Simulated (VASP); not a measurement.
# LuZn in VASP: a series of runs

The runs below take LuZn through single point, with r2SCAN+D3(BJ).

All numbers are computed with VASP 6.6.1; they aren't measurements. Logs are shortened: lines on timing, memory, paths and dates and some standing lists are left out, and cuts for length are marked.

## 1. The cell of the first run

Symmetry: Pm-3m, No. 221, cubic system. Conventional cell: a = 3.491 Å, b = 3.491 Å, c = 3.491 Å, α = 90.00°, β = 90.00°, γ = 90.00°. Lu (site symmetry m-3m) has 8 Zn at 3.02 Å and 6 Lu at 3.49 Å within 4.0 Å. Within 4.0 Å of Zn (site symmetry m-3m) lie 8 Lu at 3.02 Å and 6 Zn at 3.49 Å.

## 2. Single point, r2SCAN+D3(BJ)

File POSCAR:

```
LuZn
1.0
    3.4910000000      0.0000000000      0.0000000000
    0.0000000000      3.4910000000      0.0000000000
    0.0000000000      0.0000000000      3.4910000000
Lu Zn
1 1
Direct
    0.0000000000      0.0000000000      0.0000000000
    0.5000000000      0.5000000000      0.5000000000
```

File INCAR.step1:

```
SYSTEM = LuZn
PREC = Accurate
ENCUT = 520
ISMEAR = -1
SIGMA = 0.3
LREAL = .FALSE.
LASPH = .TRUE.
NELM = 60
NBANDS = 26
GGA = PE
ALGO = Normal
EDIFF = 1E-4
LWAVE = .TRUE.
LCHARG = .FALSE.
```

File INCAR.step2:

```
SYSTEM = LuZn
PREC = Accurate
ENCUT = 520
EDIFF = 1E-7
ISMEAR = -1
SIGMA = 0.3
LREAL = .FALSE.
LASPH = .TRUE.
NELM = 60
ALGO = Normal
ISIF = 2
LWAVE = .FALSE.
LCHARG = .FALSE.
METAGGA = R2SCAN
LMIXTAU = .TRUE.
IVDW = 12
VDW_S6 = 1.0
VDW_S8 = 0.78981345
VDW_A1 = 0.49484001
VDW_A2 = 5.73083694
NBANDS = 26
ISTART = 1
```

File KPOINTS:

```
regular mesh
0
G
  10 10 10
  0 0 0
```

Potentials or basis: VASP PAW PBE potentials, release 64 (Lu, Zn).

Launch:

```console
$ cat potpaw_PBE.64/Lu/POTCAR potpaw_PBE.64/Zn/POTCAR > POTCAR
$ cp INCAR.step1 INCAR
$ mpirun -np 1 vasp_std > vasp.out
$ cp INCAR.step2 INCAR
$ mpirun -np 1 vasp_std > vasp.out
```

OUTCAR:

```text
SYSTEM = LuZn
   PREC = Accurate
   ENCUT = 520
   EDIFF = 1E-7
   ISMEAR = -1
   LREAL = .FALSE.
   LASPH = .TRUE.
   NELM = 60
   ISIF = 2
   METAGGA = R2SCAN
   IVDW = 12
   ISTART = 1
 IVDW          = 12

 ion  position               nearest neighbor table
   1  0.000  0.000  0.000-   2 3.02   2 3.02   2 3.02   2 3.02   2 3.02   2 3.02   2 3.02   2 3.02

   2  0.500  0.500  0.500-   1 3.02   1 3.02   1 3.02   1 3.02   1 3.02   1 3.02   1 3.02   1 3.02

  LATTYP: Found a simple cubic cell.
 ALAT       =     3.4910000000

  Lattice vectors:

 A1 = (   3.4910000000,   0.0000000000,   0.0000000000)
 A2 = (   0.0000000000,   3.4910000000,   0.0000000000)
 A3 = (   0.0000000000,   0.0000000000,   3.4910000000)

Analysis of symmetry for initial positions (statically):
=====================================================================
 Subroutine PRICEL returns:
 Original cell was already a primitive cell.

 Routine SETGRP: Setting up the symmetry group for a
 simple cubic supercell.

 Subroutine GETGRP returns: Found 48 space group operations
 (whereof 48 operations were pure point group operations)
 out of a pool of 48 trial point group operations.

The static configuration has the point symmetry O_h .

Analysis of symmetry for dynamics (positions and initial velocities):
=====================================================================
 Subroutine PRICEL returns:
 Original cell was already a primitive cell.

 Routine SETGRP: Setting up the symmetry group for a
 simple cubic supercell.

 Subroutine GETGRP returns: Found 48 space group operations
 (whereof 48 operations were pure point group operations)
 out of a pool of 48 trial point group operations.

The dynamic configuration has the point symmetry O_h .

 Subroutine INISYM returns: Found 48 space group operations
 (whereof 48 operations are pure point group operations),
 and found     1 'primitive' translations

----------------------------------------------------------------------------------------

                                     Primitive cell

  volume of cell :      42.5451

  direct lattice vectors                    reciprocal lattice vectors
     3.491000000  0.000000000  0.000000000     0.286450874  0.000000000  0.000000000
     0.000000000  3.491000000  0.000000000     0.000000000  0.286450874  0.000000000
     0.000000000  0.000000000  3.491000000     0.000000000  0.000000000  0.286450874

  length of vectors
[... 79 lines left out ...]
   LASPH  =      T    aspherical Exc in radial PAW
   ENCUT  =  520.0 eV  38.22 Ry    6.18 a.u.   6.49  6.49  6.49*2*pi/ulx,y,z
   NELM   =     60;   NELMIN=  2; NELMDL=  0     # of ELM steps
   EDIFF  = 0.1E-06   stopping-criterion for ELM
   LREAL  =      F    real-space projection
   EDIFFG = 0.1E-05   stopping-criterion for IOM
   NSW    =      0    number of steps for IOM
   IBRION =     -1    ionic relax: 0-MD 1-quasi-New 2-CG
   NFREE  =      0    steps in history (QN), initial steepest desc. (CG)
   ISIF   =      2    stress and relaxation
   ISYM   =      2    0-nonsym 1-usesym 2-fastsym
   POTIM  = 0.5000    time-step for ionic-motion
   TEBEG  =    0.0;   TEEND  =   0.0 temperature during run
   PSTRESS=    0.0 pullay stress
   NELECT =      37.0000    total number of electrons
   NUPDOWN=      -1.0000    fix difference up-down
   EMIN   =  10.00;   EMAX   =-10.00  energy-range for DOS
   EFERMI =   0.00;   METHOD = LEGACY
   ISMEAR =    -1;   SIGMA  =   0.30  broadening in eV -4-tet -1-fermi 0-gaus
   EFERMI_NEDOS =   21; number of points for ismear=-14 and -15
   IALGO  =     38    algorithm
   IMIX   =      4    mixing-type and parameters
     AMIX     =   0.40;   BMIX     =  1.00
     AMIX_MAG =   1.60;   BMIX_MAG =  1.00
  volume/ion in A,a.u.               =      21.27       143.55
  Fermi-wavevector in a.u.,A,eV,Ry     =   1.562640  2.952961 33.223294  2.441843
  Thomas-Fermi vector in A             =   2.665529
   LORBIT       =      0    0 simple, 1 ext, 2 COOP (PROOUT), +10 PAW based schemes
   METAGGA = R2SCAN    functional components
   LHFCALC =     F    Hartree Fock is set to
   AEXX    =    0.0000 exact exchange contribution
   IVDW    =    12    specifies the selected vdW correction
   LEPSILON=     F    determine dielectric tensor
   LRPA    =     F    only Hartree local field effects (RPA)
 non-spin polarized calculation
  energy-cutoff  :      520.00
  volume of cell :       42.55
 maximum number of plane-waves:      1189
 NGX is ok and might be reduce to    28
   NGX = 13   NGY = 13   NGZ = 13

 number of electron      37.0000012 magnetization

 Free energy of the ion-electron system (eV)
  ---------------------------------------------------
  ext. energy  EPLUGINS =         0.00000000
  ---------------------------------------------------
  free energy    TOTEN  =       -47.91702790 eV

  energy without entropy =      -47.57063360  energy(sigma->0) =      -47.74383075

 E-fermi :   2.5935     XC(G=0): -12.2070

 val. band max:        2.5832888033   @ k =   0.5000   0.5000   0.5000
 cond. band min:       2.5986331070   @ k =   0.2000   0.2000   0.2000
 fundamental gap:      0.0153443038
 Fermi energy:         2.5934773007

 k-point     1 :       0.0000    0.0000    0.0000
  band No.  band energies     occupation
      1     -55.5240      2.00000
      2     -25.4272      2.00000
      3     -25.4272      2.00000
      4     -25.4272      2.00000
      5      -5.7095      2.00000
      6      -4.9663      2.00000
[... 685 lines left out ...]
     25      11.4445      0.00000
     26      13.1053      0.00000

 [... further k-points ...]

------------------------ aborting loop because EDIFF is reached ----------------------------------------

 Edisp (eV)   -0.36296

 E8    (eV) :    -0.1407

  FORCE on cell =-STRESS in cart. coord.  units (eV):
  Direction    XX          YY          ZZ          XY          YZ          ZX
  --------------------------------------------------------------------------------------
  -------------------------------------------------------------------------------------
  Total      -0.72949    -0.72949    -0.72949     0.00000     0.00000    -0.00000
  in kB     -27.47151   -27.47151   -27.47151     0.00000     0.00000    -0.00000
  external pressure =      -27.47 kB  Pullay stress =        0.00 kB

 VOLUME and BASIS-vectors are now :
 -----------------------------------------------------------------------------
  energy-cutoff  :      520.00
  volume of cell :       42.55
      direct lattice vectors                 reciprocal lattice vectors
     3.491000000  0.000000000  0.000000000     0.286450874  0.000000000  0.000000000
     0.000000000  3.491000000  0.000000000     0.000000000  0.286450874  0.000000000
     0.000000000  0.000000000  3.491000000     0.000000000  0.000000000  0.286450874

 POSITION                                       TOTAL-FORCE (eV/Angst)
 -----------------------------------------------------------------------------------
      0.00000      0.00000      0.00000         0.000000      0.000000      0.000000
      1.74550      1.74550      1.74550         0.000000      0.000000      0.000000
 -----------------------------------------------------------------------------------
    total drift:                               -0.000000      0.000000      0.000000

  FREE ENERGIE OF THE ION-ELECTRON SYSTEM (eV)
  ---------------------------------------------------
  free  energy   TOTEN  =       -48.2799908834 eV

  energy  without entropy=      -47.9335965853  energy(sigma->0) =      -48.10679373
```

Wall time 9.4 min (1 thread of Intel Xeon 8259CL, shared host); peak memory 0.23 GiB.

Results:

* Free energy: -48.2800 eV
* Pressure: -2.7 GPa
* Band gap on the k mesh: zero (an odd number of electrons rules out a gap without spin polarisation)
* Dispersion energy per atom: -0.181 eV

Levels at points of the mesh, in eV from the Fermi level:
| k point | band 17 | band 18 | band 19 | band 20 | band 21 | band 22 |
| --- | --- | --- | --- | --- | --- | --- |
| (0.00, 0.00, 0.00) | -5.31 | 0.25 | 0.25 | 5.05 | 5.05 | 5.05 |
| (0.50, 0.00, 0.00) | -4.63 | -4.39 | 0.83 | 1.86 | 1.86 | 5.47 |
| (0.50, 0.50, 0.00) | -4.19 | -0.68 | -0.68 | -0.01 | 3.52 | 3.52 |
| (0.50, 0.50, 0.50) | -2.06 | -2.06 | -2.06 | -0.01 | 5.19 | 5.19 |

Caveat: so wide a smearing shifts energies and pressures; the PAW data sets were made with another functional, which shifts forces and pressure a little; spin-orbit coupling is left out, which moves the levels of the heavy elements.

## 3. Single point, r2SCAN+D3(BJ)

File POSCAR:

```
LuZn
1.0
    3.4910000000     -0.0174550000      0.0000000000
   -0.0174550000      3.4910000000      0.0000000000
    0.0000000000      0.0000000000      3.4910000000
Lu Zn
1 1
Direct
    0.0000000000      0.0000000000      0.0000000000
    0.5000000000      0.5000000000      0.5000000000
```

File INCAR.step1:

```
PREC = Accurate
ENCUT = 520
ISMEAR = -1
SIGMA = 0.3
LREAL = False
LASPH = True
NELM = 60
NBANDS = 26
GGA = PE
ALGO = Normal
EDIFF = 1E-4
LWAVE = True
LCHARG = False
```

File INCAR.step2:

```
PREC = Accurate
ENCUT = 520
EDIFF = 1E-6
ISMEAR = -1
SIGMA = 0.3
LREAL = False
LASPH = True
NELM = 60
ALGO = Normal
ISIF = 2
LWAVE = False
LCHARG = False
METAGGA = R2SCAN
LMIXTAU = True
IVDW = 12
VDW_S6 = 1.0
VDW_S8 = 0.78981345
VDW_A1 = 0.49484001
VDW_A2 = 5.73083694
NBANDS = 26
ISTART = 1
```

File KPOINTS:

```
regular mesh
0
Gamma
  10 10 10
```

Potentials or basis: VASP PAW PBE potentials, release 64 (Lu, Zn).

Launch:

```console
$ cat potpaw_PBE.64/Lu/POTCAR potpaw_PBE.64/Zn/POTCAR > POTCAR
$ cp INCAR.step1 INCAR
$ mpirun -np 1 vasp_std > vasp.out
$ cp INCAR.step2 INCAR
$ mpirun -np 1 vasp_std > vasp.out
```

OUTCAR:

```text
PREC = Accurate
   ENCUT = 520
   EDIFF = 1E-6
   ISMEAR = -1
   LREAL = False
   LASPH = True
   NELM = 60
   ISIF = 2
   METAGGA = R2SCAN
   IVDW = 12
   ISTART = 1
 IVDW          = 12

 ion  position               nearest neighbor table
   1  0.000  0.000  0.000-   2 3.01   2 3.01   2 3.01   2 3.01   2 3.03   2 3.03   2 3.03   2 3.03

   2  0.500  0.500  0.500-   1 3.01   1 3.01   1 3.01   1 3.01   1 3.03   1 3.03   1 3.03   1 3.03

  LATTYP: Found a base centered orthorhombic cell.
 ALAT       =     4.9123344485
 B/A-ratio  =     1.0100502513
 C/A-ratio  =     0.7106600816

  Lattice vectors:

 A1 = (   3.4910000000,  -0.0174550000,   0.0000000000)
 A2 = (  -0.0174550000,   3.4910000000,   0.0000000000)
 A3 = (   0.0000000000,   0.0000000000,   3.4910000000)

Analysis of symmetry for initial positions (statically):
=====================================================================
 Subroutine PRICEL returns:
 Original cell was already a primitive cell.

 Routine SETGRP: Setting up the symmetry group for a
 base centered orthorhombic supercell.

[... 162 lines left out ...]
  free energy    TOTEN  =       -47.91627621 eV

  energy without entropy =      -47.56980810  energy(sigma->0) =      -47.74304216

 E-fermi :   2.5936     XC(G=0): -12.2071

 val. band max:        2.5825502920   @ k =   0.5000   0.5000   0.5000
 cond. band min:       2.5969375963   @ k =   0.2000   0.2000   0.2000
 fundamental gap:      0.0143873043
 Fermi energy:         2.5936268316

 k-point     1 :       0.0000    0.0000    0.0000
  band No.  band energies     occupation
      1     -55.5238      2.00000
      2     -25.4282      2.00000
      3     -25.4269      2.00000
      4     -25.4259      2.00000
      5      -5.7095      2.00000
      6      -4.9666      2.00000
[... 685 lines left out ...]
     25      11.6393      0.00000
     26      12.3772      0.00000

 [... further k-points ...]

------------------------ aborting loop because EDIFF is reached ----------------------------------------

 Edisp (eV)   -0.36297

 E8    (eV) :    -0.1407

  FORCE on cell =-STRESS in cart. coord.  units (eV):
  Direction    XX          YY          ZZ          XY          YZ          ZX
  --------------------------------------------------------------------------------------
  -------------------------------------------------------------------------------------
  Total      -0.73043    -0.73043    -0.72758     0.15232     0.00000     0.00000
  in kB     -27.50732   -27.50732   -27.40023     5.73618     0.00000     0.00000
  external pressure =      -27.47 kB  Pullay stress =        0.00 kB

 VOLUME and BASIS-vectors are now :
 -----------------------------------------------------------------------------
  energy-cutoff  :      520.00
  volume of cell :       42.54
      direct lattice vectors                 reciprocal lattice vectors
     3.491000000 -0.017455000  0.000000000     0.286458035  0.001432290  0.000000000
    -0.017455000  3.491000000  0.000000000     0.001432290  0.286458035  0.000000000
     0.000000000  0.000000000  3.491000000     0.000000000  0.000000000  0.286450874

 POSITION                                       TOTAL-FORCE (eV/Angst)
 -----------------------------------------------------------------------------------
      0.00000      0.00000      0.00000         0.000000      0.000000      0.000000
      1.73677      1.73677      1.74550        -0.000000      0.000000      0.000000
 -----------------------------------------------------------------------------------
    total drift:                               -0.000000      0.000000      0.000000

  FREE ENERGIE OF THE ION-ELECTRON SYSTEM (eV)
  ---------------------------------------------------
  free  energy   TOTEN  =       -48.2792467075 eV

  energy  without entropy=      -47.9327786029  energy(sigma->0) =      -48.10601266
```

Wall time 23 min (1 thread of Intel Xeon 8259CL, shared host); peak memory 0.36 GiB.

What came out:

- Free energy: -48.2792 eV
- Pressure: -2.7 GPa
- Band gap on the k mesh: zero (an odd number of electrons rules out a gap without spin polarisation)
- Dispersion energy per atom: -0.181 eV

Caveat: so wide a smearing shifts energies and pressures; the PAW data sets were made with another functional, which shifts forces and pressure a little; spin-orbit coupling is left out, which moves the levels of the heavy elements.

(Continued in part 2 of 2.)
